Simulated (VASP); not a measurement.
# PbS (Fm-3m) in VASP: vibrations by perturbation theory with LDA

Aim: the vibrations by perturbation theory of PbS with LDA.

All numbers are computed with VASP 6.6.1; they aren't measurements. Logs are shortened: lines on timing, memory, paths and dates and some standing lists are left out, and cuts for length are marked.

## Step 1: The cell of the first run

Symmetry: Fm-3m, No. 225, cubic system. Conventional cell: a = 5.804 Å, b = 5.804 Å, c = 5.804 Å, α = 90.00°, β = 90.00°, γ = 90.00°. Pb (site symmetry m-3m) has 6 S at 2.90 Å within 3.8 Å. Within 3.8 Å of S (site symmetry m-3m) lie 6 Pb at 2.90 Å.

## Step 2: Vibrations by perturbation theory, LDA

INCAR reads:

```
PREC = Accurate
ENCUT = 520
EDIFF = 1E-8
ISMEAR = 0
SIGMA = 0.02721
LREAL = F
LASPH = T
NELM = 80
ALGO = Normal
ISIF = 2
LWAVE = F
LCHARG = F
IBRION = 8
NSW = 1
```

KPOINTS reads:

```
regular mesh
0
Gamma
  12 12 12
```

POSCAR reads:

```
PbS
1.0
    0.0000000000      2.9019205359      2.9019205359
    2.9019205359      0.0000000000      2.9019205359
    2.9019205359      2.9019205359      0.0000000000
Pb S
1 1
Direct
    0.0000000000      0.0000000000      0.0000000000
    0.5000000000      0.5000000000      0.5000000000
```

Potentials or basis: VASP PAW LDA potentials, release 64 (Pb_d, S).

Started as:

```sh
cat potpaw_LDA.64/Pb_d/POTCAR potpaw_LDA.64/S/POTCAR > POTCAR
mpirun -np 1 vasp_std > vasp.out
```

OUTCAR:

```text
PREC = Accurate
   ENCUT = 520
   EDIFF = 1E-8
   ISMEAR = 0
   LREAL = F
   LASPH = T
   NELM = 80
   ISIF = 2
   IBRION = 8
   NSW = 1

 ion  position               nearest neighbor table
   1  0.000  0.000  0.000-   2 2.90   2 2.90   2 2.90   2 2.90   2 2.90   2 2.90
   2  0.500  0.500  0.500-   1 2.90   1 2.90   1 2.90   1 2.90   1 2.90   1 2.90

  LATTYP: Found a face centered cubic cell.
 ALAT       =     5.8038410718

  Lattice vectors:

 A1 = (   0.0000000000,   2.9019205359,   2.9019205359)
 A2 = (   2.9019205359,   0.0000000000,   2.9019205359)
 A3 = (   2.9019205359,   2.9019205359,   0.0000000000)

Analysis of symmetry for initial positions (statically):
=====================================================================
 Subroutine PRICEL returns:
 Original cell was already a primitive cell.

 Routine SETGRP: Setting up the symmetry group for a
 face centered cubic supercell.

 Subroutine GETGRP returns: Found 48 space group operations
 (whereof 48 operations were pure point group operations)
 out of a pool of 48 trial point group operations.

The static configuration has the point symmetry O_h .

Analysis of symmetry for dynamics (positions and initial velocities):
=====================================================================
 Subroutine PRICEL returns:
 Original cell was already a primitive cell.

 Routine SETGRP: Setting up the symmetry group for a
 face centered cubic supercell.

 Subroutine GETGRP returns: Found 48 space group operations
 (whereof 48 operations were pure point group operations)
 out of a pool of 48 trial point group operations.

The dynamic configuration has the point symmetry O_h .

 Subroutine INISYM returns: Found 48 space group operations
 (whereof 48 operations are pure point group operations),
 and found     1 'primitive' translations

----------------------------------------------------------------------------------------

                                     Primitive cell

  volume of cell :      48.8750

  direct lattice vectors                    reciprocal lattice vectors
     0.000000000  2.901920536  2.901920536    -0.172299687  0.172299687  0.172299687
     2.901920536  0.000000000  2.901920536     0.172299687 -0.172299687  0.172299687
     2.901920536  2.901920536  0.000000000     0.172299687  0.172299687 -0.172299687

  length of vectors
     4.103935379  4.103935379  4.103935379     0.298431812  0.298431812  0.298431812

  position of ions in fractional coordinates (direct lattice)
     0.000000000  0.000000000  0.000000000
     0.500000000  0.500000000  0.500000000

  ion indices of the primitive-cell ions
   primitive index   ion index
                 1           1
                 2           2

----------------------------------------------------------------------------------------

 KPOINTS: regular mesh

Automatic generation of k-mesh.
 Grid dimensions read from file:
 generate k-points for:   12   12   12

 Generating k-lattice:

  Cartesian coordinates                     Fractional coordinates (reciprocal lattice)
    -0.014358307  0.014358307  0.014358307     0.083333333  0.000000000  0.000000000
     0.014358307 -0.014358307  0.014358307     0.000000000  0.083333333  0.000000000
     0.014358307  0.014358307 -0.014358307     0.000000000  0.000000000  0.083333333

  Length of vectors
     0.024869318  0.024869318  0.024869318

  Shift w.r.t. Gamma in fractional coordinates (k-lattice)
     0.000000000  0.000000000  0.000000000

 Subroutine IBZKPT returns following result:
 ===========================================

 Found     72 irreducible k-points:

[... 84 lines left out ...]

 number of electron      20.0000002 magnetization

 Free energy of the ion-electron system (eV)
  ---------------------------------------------------
  ext. energy  EPLUGINS =         0.00000000
  ---------------------------------------------------
  free energy    TOTEN  =        -9.99248927 eV

  energy without entropy =       -9.99246005  energy(sigma->0) =       -9.99247466

 E-fermi :   6.5533     XC(G=0): -10.3305

 val. band max:        6.5276725704   @ k =   0.5000   0.0000   0.0000
 cond. band min:       6.5789783213   @ k =   0.5000   0.0000   0.0000
 fundamental gap:      0.0513057509
 Fermi energy:         6.5533254467

 k-point     1 :       0.0000    0.0000    0.0000
  band No.  band energies     occupation
      1     -10.4141      2.00000
      2     -10.4141      2.00000
      3     -10.4141      2.00000
      4     -10.4074      2.00000
      5     -10.4074      2.00000
      6      -7.6965      2.00000
      7       0.5353      2.00000
      8       3.9957      2.00000
      9       3.9957      2.00000
     10       3.9957      2.00000
     11      11.7550      0.00000
     12      11.7550      0.00000
     13      11.7550      0.00000
     14      12.9691      0.00000
[... 377 lines left out ...]
      1     -10.4826      2.00000
      2     -10.4351      2.00000
      3     -10.4025      2.00000
      4     -10.3684      2.00000
      5     -10.3544      2.00000
      6      -6.0679      2.00000
      7      -2.5839      2.00000
      8       2.8761      2.00000
      9       4.0744      2.00000
     10       5.2627      2.00000
     11       7.7704      0.00000
     12       8.8173      0.00000
     13      10.1280      0.00000
     14      14.5565      0.00000

 [... further k-points ...]

------------------------ aborting loop because EDIFF is reached ----------------------------------------

  FORCE on cell =-STRESS in cart. coord.  units (eV):
  Direction    XX          YY          ZZ          XY          YZ          ZX
  --------------------------------------------------------------------------------------
  -------------------------------------------------------------------------------------
  Total        0.4590822      0.4590822      0.4590822      0.0000000     -0.0000000      0.0000000
  in kB       15.0492369     15.0492369     15.0492369      0.0000000     -0.0000000      0.0000000
  external PRESSURE =      15.0492369 kB  Pullay stress =       0.0000000 kB

 VOLUME and BASIS-vectors are now :
 -----------------------------------------------------------------------------
  energy-cutoff  :      520.00
  volume of cell :       48.87
      direct lattice vectors                 reciprocal lattice vectors
     0.000000000  2.901920536  2.901920536    -0.172299687  0.172299687  0.172299687
     2.901920536  0.000000000  2.901920536     0.172299687 -0.172299687  0.172299687
     2.901920536  2.901920536  0.000000000     0.172299687  0.172299687 -0.172299687

 POSITION                                       TOTAL-FORCE (eV/Angst)
 -----------------------------------------------------------------------------------
      0.00000      0.00000      0.00000         0.000000     -0.000000     -0.000000
      2.90192      2.90192      2.90192        -0.000000      0.000000      0.000000
 -----------------------------------------------------------------------------------
    total drift:                                0.000000     -0.000000     -0.000000

  FREE ENERGIE OF THE ION-ELECTRON SYSTEM (eV)
  ---------------------------------------------------
  free  energy   TOTEN  =        -9.9924892730 eV

  energy  without entropy=       -9.9924600524  energy(sigma->0) =       -9.99247466

[... ionic steps 2 to 3 ...]

--------------------------------------- Ionic step        4  -------------------------------------------

------------------------ aborting loop because EDIFF is reached ----------------------------------------

[... ionic steps 5 to 6 ...]

--------------------------------------- Ionic step        7  -------------------------------------------

 Free energy of the ion-electron system (eV)
  ---------------------------------------------------
  ---------------------------------------------------
  free energy    TOTEN  =        -0.10647151 eV

  energy without entropy =       -0.10647151

------------------------ aborting loop because EDIFF is reached ----------------------------------------

 INTERNAL STRAIN TENSOR  FOR ION    2  DIRECTION 1   (eV/Angst):
 -----------------------------------------------------------------------------
    -0.01029  0.00000 -0.00000
    -0.00000  0.00648 -0.00000
     0.00000 -0.00000  0.00648

 INTERNAL STRAIN TENSOR FOR ION    2 for displacements in x,y,z  (eV/Angst):
          X           Y           Z          XY          YZ          ZX
  --------------------------------------------------------------------------------
  x     0.00000     0.00000     0.00000     0.00000     0.00000     0.00000
  y     0.00000     0.00000     0.00000     0.00000     0.00000     0.00000
  z     0.00000     0.00000     0.00000     0.00000     0.00000     0.00000

 SECOND DERIVATIVES (NOT SYMMETRIZED)
 ------------------------------------
               1X          1Y          1Z          2X          2Y          2Z
  1X    -0.673067    0.000000    0.000000    0.673067    0.000000    0.000000
  1Y     0.000000   -0.673067    0.000000    0.000000    0.673067    0.000000
  1Z     0.000000    0.000000   -0.673067    0.000000    0.000000    0.673067
  2X     0.675509    0.000000    0.000000   -0.675509    0.000000    0.000000
  2Y     0.000000    0.675509    0.000000    0.000000   -0.675509    0.000000
  2Z     0.000000    0.000000    0.675509    0.000000    0.000000   -0.675509

 Eigenvectors and eigenvalues of the dynamical matrix
 ----------------------------------------------------

   1 f  =    2.437723 THz    15.316663 2PiTHz   81.313673 cm-1    10.081606 meV
             X         Y         Z           dx          dy          dz
      0.000000  0.000000  0.000000     0.000000    0.000000   -0.365512
      2.901921  2.901921  2.901921     0.000000    0.000000    0.930807
[... 21 lines left out ...]
   6 f/i=    0.001502 THz     0.009435 2PiTHz    0.050090 cm-1     0.006210 meV
             X         Y         Z           dx          dy          dz
      0.000000  0.000000  0.000000    -0.044329    0.928023   -0.056648
      2.901921  2.901921  2.901921    -0.017407    0.364419   -0.022245

--------------------------------------------------------------------------------------------------------

 ELASTIC MODULI CONTR FROM IONIC RELAXATION (kBar)
 Direction    XX          YY          ZZ          XY          YZ          ZX
 --------------------------------------------------------------------------------
 XX           0.0000      0.0000      0.0000      0.0000      0.0000      0.0000
 YY           0.0000      0.0000      0.0000      0.0000      0.0000      0.0000
 ZZ           0.0000      0.0000      0.0000      0.0000      0.0000      0.0000
 XY           0.0000      0.0000      0.0000      0.0000      0.0000      0.0000
 YZ           0.0000      0.0000      0.0000      0.0000      0.0000      0.0000
 ZX           0.0000      0.0000      0.0000      0.0000      0.0000      0.0000
 --------------------------------------------------------------------------------
```

Run time: 6.2 min. Hardware: 1 thread of Intel Xeon Platinum 8259CL at 2.50GHz (Skylake/Cascade Lake), shared host; peak memory 0.4 GiB.

What came out:

| Item | Value |
| --- | --- |
| Highest phonon frequency at Γ, LO-TO splitting left out | 81 cm⁻¹ |

Phonon frequencies in cm⁻¹ (negative: imaginary):
```tsv
q point	frequencies
(0.000, 0.000, 0.000)	0 0 0 81 81 81
```

Caveat: the cell stands under pressure or tension, which shifts response properties; spin-orbit coupling is left out, which moves the levels of the heavy elements.
